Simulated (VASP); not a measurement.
# ZnCdGa4S8 (P-4) in VASP: electric field gradients with r2SCAN

Aim: the electric field gradients of ZnCdGa4S8 with r2SCAN.

Program: VASP 6.6.1. These are calculated values, not measurements. Logs are shortened: lines on timing, memory, paths and dates and some standing lists are left out, and cuts for length are marked.

## Step 1: Starting point

It takes space group P-4 (No. 81, tetragonal). The conventional cell has a = 5.511 Å, b = 5.511 Å, c = 10.412 Å, α = 90.00°, β = 90.00°, γ = 90.00°. Around Zn (site symmetry -4) lie 4 S at 2.39 Å. Around Cd (site symmetry -4) lie 4 S at 2.53 Å. Ga (site symmetry -4) has 4 S at 2.31 Å as nearest neighbours. Ga (site symmetry -4) is surrounded by 4 S at 2.32 Å. Ga (site symmetry 2) is surrounded by 4 S at 2.30 to 2.31 Å. Around S (site symmetry 1) lie 2 Ga at 2.31 to 2.32 Å and 1 Zn at 2.39 Å. S (site symmetry 1) has 2 Ga at 2.30 to 2.31 Å and 1 Cd at 2.53 Å as nearest neighbours.

The cell comes from a database or a generator and needn't be the stable form of this composition.

## Step 2: Electric field gradients, r2SCAN

The input, POSCAR:

```
ZnCdGa4S8
1.0
    5.5105070000      0.0000000000      0.0000000000
    0.0000000000      5.5105070000      0.0000000000
    0.0000000000      0.0000000000     10.4121000000
Zn Cd Ga S
1 1 4 8
Direct
    0.5000000000      0.5000000000      0.5000000000
    0.0000000000      0.0000000000      0.0000000000
    0.5000000000      0.5000000000      0.0000000000
    0.0000000000      0.0000000000      0.5000000000
    0.0000000000      0.5000000000      0.2535840000
    0.5000000000      0.0000000000      0.7464160000
    0.2437350000      0.7550950000      0.3725490000
    0.7329340000      0.2688230000      0.8624160000
    0.7562650000      0.2449050000      0.3725490000
    0.2670660000      0.7311770000      0.8624160000
    0.7311770000      0.7329340000      0.1375840000
    0.2449050000      0.2437350000      0.6274510000
    0.2688230000      0.2670660000      0.1375840000
    0.7550950000      0.7562650000      0.6274510000
```

The input, INCAR.step1:

```
SYSTEM = ZnCdGa4S8
  ALGO = Normal
  EDIFF = 1E-4
  ENCUT = 520
  GGA = PE
  ISMEAR = -1
  LASPH = .TRUE.
  LCHARG = .FALSE.
  LREAL = .FALSE.
  LWAVE = .TRUE.
  NBANDS = 75
  NELM = 100
  PREC = Accurate
  SIGMA = 0.02
```

The input, INCAR.step2:

```
SYSTEM = ZnCdGa4S8
  ALGO = Normal
  EDIFF = 1E-8
  ENCUT = 520
  ISIF = 2
  ISMEAR = -1
  ISTART = 1
  LASPH = .TRUE.
  LCHARG = .FALSE.
  LEFG = .TRUE.
  LMIXTAU = .TRUE.
  LREAL = .FALSE.
  LWAVE = .FALSE.
  METAGGA = R2SCAN
  NBANDS = 75
  NELM = 100
  PREC = Accurate
  SIGMA = 0.02
```

The input, KPOINTS:

```
k-points
0
G
  5 5 3
  0 0 0
```

Potentials or basis: VASP PAW PBE potentials, release 64 (Zn, Cd, Ga_d, S).

Started as:

```console
$ cat potpaw_PBE.64/Zn/POTCAR potpaw_PBE.64/Cd/POTCAR potpaw_PBE.64/Ga_d/POTCAR potpaw_PBE.64/S/POTCAR > POTCAR
$ cp INCAR.step1 INCAR
$ mpirun -np 1 vasp_std > vasp.out
$ cp INCAR.step2 INCAR
$ mpirun -np 1 vasp_std > vasp.out
```

OUTCAR:

```text
SYSTEM = ZnCdGa4S8
   EDIFF = 1E-8
   ENCUT = 520
   ISIF = 2
   ISMEAR = -1
   ISTART = 1
   LASPH = .TRUE.
   LREAL = .FALSE.
   METAGGA = R2SCAN
   NELM = 100
   PREC = Accurate

 ion  position               nearest neighbor table
   1  0.500  0.500  0.500-   7 2.39   9 2.39  12 2.39  14 2.39
   2  0.000  0.000  0.000-   8 2.53  10 2.53  11 2.53  13 2.53
   3  0.500  0.500  0.000-   8 2.31  10 2.31  11 2.31  13 2.31
   4  0.000  0.000  0.500-   7 2.32   9 2.32  12 2.32  14 2.32
   5  0.000  0.500  0.254-  11 2.30  13 2.30   7 2.31   9 2.31
   6  0.500  0.000  0.746-   8 2.30  10 2.30  12 2.31  14 2.31
   7  0.244  0.755  0.373-   5 2.31   4 2.32   1 2.39
   8  0.733  0.269  0.862-   6 2.30   3 2.31   2 2.53
   9  0.756  0.245  0.373-   5 2.31   4 2.32   1 2.39
  10  0.267  0.731  0.862-   6 2.30   3 2.31   2 2.53
  11  0.731  0.733  0.138-   5 2.30   3 2.31   2 2.53
  12  0.245  0.244  0.627-   6 2.31   4 2.32   1 2.39
  13  0.269  0.267  0.138-   5 2.30   3 2.31   2 2.53
  14  0.755  0.756  0.627-   6 2.31   4 2.32   1 2.39

  LATTYP: Found a simple tetragonal cell.
 ALAT       =     5.5105070000
 C/A-ratio  =     1.8894994599

  Lattice vectors:

 A1 = (   5.5105070000,   0.0000000000,   0.0000000000)
 A2 = (   0.0000000000,   5.5105070000,   0.0000000000)
 A3 = (   0.0000000000,   0.0000000000,  10.4121000000)

Analysis of symmetry for initial positions (statically):
=====================================================================
 Subroutine PRICEL returns:
 Original cell was already a primitive cell.

 Routine SETGRP: Setting up the symmetry group for a
 simple tetragonal supercell.

 Subroutine GETGRP returns: Found  4 space group operations
 (whereof  4 operations were pure point group operations)
 out of a pool of 16 trial point group operations.

The static configuration has the point symmetry S_4 .

Analysis of symmetry for dynamics (positions and initial velocities):
=====================================================================
 Subroutine PRICEL returns:
 Original cell was already a primitive cell.

 Routine SETGRP: Setting up the symmetry group for a
 simple tetragonal supercell.

 Subroutine GETGRP returns: Found  4 space group operations
 (whereof  4 operations were pure point group operations)
 out of a pool of 16 trial point group operations.

The dynamic configuration has the point symmetry S_4 .

 Subroutine INISYM returns: Found  4 space group operations
 (whereof  4 operations are pure point group operations),
 and found     1 'primitive' translations

----------------------------------------------------------------------------------------

                                     Primitive cell

  volume of cell :     316.1706

  direct lattice vectors                    reciprocal lattice vectors
     5.510507000  0.000000000  0.000000000     0.181471505  0.000000000  0.000000000
     0.000000000  5.510507000  0.000000000     0.000000000  0.181471505  0.000000000
     0.000000000  0.000000000 10.412100000     0.000000000  0.000000000  0.096042105

  length of vectors
     5.510507000  5.510507000 10.412100000     0.181471505  0.181471505  0.096042105

  position of ions in fractional coordinates (direct lattice)
     0.500000000  0.500000000  0.500000000
     0.000000000  0.000000000  0.000000000
     0.500000000  0.500000000  0.000000000
     0.000000000  0.000000000  0.500000000
     0.000000000  0.500000000  0.253584000
     0.500000000  0.000000000  0.746416000
     0.243735000  0.755095000  0.372549000
     0.732934000  0.268823000  0.862416000
     0.756265000  0.244905000  0.372549000
     0.267066000  0.731177000  0.862416000
     0.731177000  0.732934000  0.137584000
     0.244905000  0.243735000  0.627451000
     0.268823000  0.267066000  0.137584000
     0.755095000  0.756265000  0.627451000

  ion indices of the primitive-cell ions
   primitive index   ion index
                 1           1
                 2           2
                 3           3
[... 107 lines left out ...]
 NGX is ok and might be reduce to    42
   NGX = 21   NGY = 21   NGZ = 39

 number of electron     123.9999948 magnetization

 Free energy of the ion-electron system (eV)
  ---------------------------------------------------
  ext. energy  EPLUGINS =         0.00000000
  ---------------------------------------------------
  free energy    TOTEN  =      -150.78015840 eV

  energy without entropy =     -150.78015840  energy(sigma->0) =     -150.78015840

 E-fermi :   2.2554     XC(G=0):  -9.8411

 val. band max:        1.8350103306   @ k =   0.0000   0.0000   0.0000
 cond. band min:       4.4711990525   @ k =   0.0000   0.0000   0.0000
 fundamental gap:      2.6361887219
 Fermi energy:         2.2554310839

 k-point     1 :       0.0000    0.0000    0.0000
  band No.  band energies     occupation
      1     -12.7975      2.00000
      2     -12.7975      2.00000
      3     -12.7897      2.00000
      4     -12.7860      2.00000
      5     -12.7860      2.00000
      6     -12.7245      2.00000
[... 1067 lines left out ...]
     73       8.2911      0.00000
     74       8.4941      0.00000
 [bands above 74 left out]

------------------------ aborting loop because EDIFF is reached ----------------------------------------

  FORCE on cell =-STRESS in cart. coord.  units (eV):
  Direction    XX          YY          ZZ          XY          YZ          ZX
  --------------------------------------------------------------------------------------
  -------------------------------------------------------------------------------------
  Total       -4.0698477     -4.0698477     -3.5742877      0.0000033      0.0000000      0.0000000
  in kB      -20.6237338    -20.6237338    -18.1125099      0.0000166      0.0000000      0.0000000
  external PRESSURE =     -19.7866592 kB  Pullay stress =       0.0000000 kB

 VOLUME and BASIS-vectors are now :
 -----------------------------------------------------------------------------
  energy-cutoff  :      520.00
  volume of cell :      316.17
      direct lattice vectors                 reciprocal lattice vectors
     5.510507000  0.000000000  0.000000000     0.181471505  0.000000000  0.000000000
     0.000000000  5.510507000  0.000000000     0.000000000  0.181471505  0.000000000
     0.000000000  0.000000000 10.412100000     0.000000000  0.000000000  0.096042105

 POSITION                                       TOTAL-FORCE (eV/Angst)
 -----------------------------------------------------------------------------------
      2.75525      2.75525      5.20605        -0.000000     -0.000000      0.000000
      0.00000      0.00000      0.00000        -0.000000     -0.000000      0.000000
      2.75525      2.75525      0.00000        -0.000000     -0.000000      0.000000
      0.00000      0.00000      5.20605        -0.000000     -0.000000      0.000000
      0.00000      2.75525      2.64034        -0.000000     -0.000000      0.053026
      2.75525      0.00000      7.77176        -0.000000     -0.000000     -0.053026
      1.34310      4.16096      3.87902        -0.153303     -0.018035      0.090758
      4.03884      1.48135      8.97956        -0.139371     -0.021079      0.032183
      4.16740      1.34955      3.87902         0.153303      0.018035      0.090758
      1.47167      4.02916      8.97956         0.139371      0.021079      0.032183
      4.02916      4.03884      1.43254         0.021079     -0.139371     -0.032183
      1.34955      1.34310      6.53308         0.018035     -0.153303     -0.090758
      1.48135      1.47167      1.43254        -0.021079      0.139371     -0.032183
      4.16096      4.16740      6.53308        -0.018035      0.153303     -0.090758
 -----------------------------------------------------------------------------------
    total drift:                               -0.000000     -0.000000      0.000000

  FREE ENERGIE OF THE ION-ELECTRON SYSTEM (eV)
  ---------------------------------------------------
  free  energy   TOTEN  =      -150.7801584035 eV

  energy  without entropy=     -150.7801584035  energy(sigma->0) =     -150.78015840

 Electric field gradients (V/A^2)
---------------------------------------------------------------------
 ion       V_xx      V_yy      V_zz      V_xy      V_xz      V_yz
---------------------------------------------------------------------
   1      -8.812    -8.812    17.623    -0.000     0.000    -0.000
   2     -10.217   -10.217    20.433     0.000     0.000     0.000
   3       6.736     6.736   -13.472    -0.000     0.000    -0.000
   4      -4.841    -4.841     9.681     0.000     0.000     0.000
   5      -8.211     5.011     3.200    -1.679     0.000     0.000
   6       5.011    -8.211     3.200     1.679    -0.000     0.000
   7      10.323     0.843   -11.165   -36.475    32.765    75.843
   8      -0.030     0.897    -0.868   -21.544    19.567    77.311
   9      10.323     0.843   -11.165   -36.475   -32.765   -75.843
  10      -0.030     0.897    -0.868   -21.544   -19.567   -77.311
  11       0.897    -0.030    -0.868    21.544    77.311   -19.567
  12       0.843    10.323   -11.165    36.475    75.843   -32.765
  13       0.897    -0.030    -0.868    21.544   -77.311    19.567
  14       0.843    10.323   -11.165    36.475   -75.843    32.765
---------------------------------------------------------------------

 Electric field gradients after diagonalization (V/A^2)
 (convention: |V_zz| > |V_xx| > |V_yy|)
----------------------------------------------------------------------
 ion       V_xx      V_yy      V_zz     asymmetry (V_yy - V_xx)/ V_zz
----------------------------------------------------------------------
   1      -8.812    -8.812    17.623       0.000
   2     -10.217   -10.217    20.433       0.000
   3       6.736     6.736   -13.472       0.000
   4      -4.841    -4.841     9.681       0.000
   5       5.221     3.200    -8.421       0.240
   6       5.221     3.200    -8.421       0.240
   7      71.376    31.030  -102.406       0.394
   8      77.365     9.648   -87.013       0.778
   9      71.376    31.030  -102.406       0.394
  10      77.365     9.648   -87.013       0.778
  11      77.365     9.648   -87.013       0.778
  12      71.376    31.030  -102.406       0.394
  13      77.365     9.648   -87.013       0.778
  14      71.376    31.030  -102.406       0.394
----------------------------------------------------------------------

           NMR quadrupolar parameters

 Cq : quadrupolar parameter    Cq=e*Q*V_zz/h
 eta: asymmetry parameters     (V_yy - V_xx)/ V_zz
 Q  : nuclear electric quadrupole moment in mb (millibarn)
----------------------------------------------------------------------
 ion       Cq(MHz)       eta       Q (mb)
----------------------------------------------------------------------
   1       0.043       0.000       1.000
   2       0.049       0.000       1.000
   3      -0.033       0.000       1.000
   4       0.023       0.000       1.000
   5      -0.020       0.240       1.000
   6      -0.020       0.240       1.000
   7      -0.248       0.394       1.000
   8      -0.210       0.778       1.000
   9      -0.248       0.394       1.000
  10      -0.210       0.778       1.000
  11      -0.210       0.778       1.000
  12      -0.248       0.394       1.000
  13      -0.210       0.778       1.000
  14      -0.248       0.394       1.000
----------------------------------------------------------------------
```

Run time: 36 min. Hardware: 1 thread of AMD EPYC 7R43 (Zen 3), shared host; peak memory 0.52 GiB.

What came out:

```yaml
Free_energy: -150.7802 eV
Pressure: -2.0 GPa
Largest_force: 0.179 eV/Å
Band_gap_on_the_k_mesh: 2.64 eV, direct
```

Forces in eV/Å, atoms in the order of the input:
```
Zn   0.000  0.000  0.000
Cd   0.000  0.000  0.000
Ga   0.000  0.000  0.000
Ga   0.000  0.000  0.000
Ga   0.000  0.000  0.053
Ga   0.000  0.000 -0.053
S   -0.153 -0.018  0.091
S   -0.139 -0.021  0.032
S    0.153  0.018  0.091
S    0.139  0.021  0.032
S    0.021 -0.139 -0.032
S    0.018 -0.153 -0.091
S   -0.021  0.139 -0.032
S   -0.018  0.153 -0.091
```

Stress tensor (GPa, compression positive):
```
-2.06  0.00  0.00
 0.00 -2.06  0.00
 0.00  0.00 -1.81
```

Levels at points of the mesh, in eV from the valence-band top:
```
           k point  band 59  band 60  band 61  band 62  band 63  band 64  band 65  band 66
(0.00, 0.00, 0.00)    -0.66    -0.03    -0.03     0.00     2.64     3.73     3.74     3.99
```

Electric field gradients, principal values (V/Å²):
```tsv
atom	Vxx	Vyy	Vzz
1 Zn	-8.812	-8.812	17.623
2 Cd	-10.217	-10.217	20.433
3 Ga	6.736	6.736	-13.472
4 Ga	-4.841	-4.841	9.681
5 Ga	3.200	5.221	-8.421
6 Ga	3.200	5.221	-8.421
7 S	31.030	71.376	-102.406
8 S	9.648	77.365	-87.013
9 S	31.030	71.376	-102.406
10 S	9.648	77.365	-87.013
11 S	9.648	77.365	-87.013
12 S	31.030	71.376	-102.406
13 S	9.648	77.365	-87.013
14 S	31.030	71.376	-102.406
```

Caveat: the PAW data sets were made with another functional, which shifts forces and pressure a little; an odd mesh through Γ misses points on the zone boundary, where band edges often lie. r2SCAN opens gaps a little over a GGA but as a rule still falls short of measured ones.
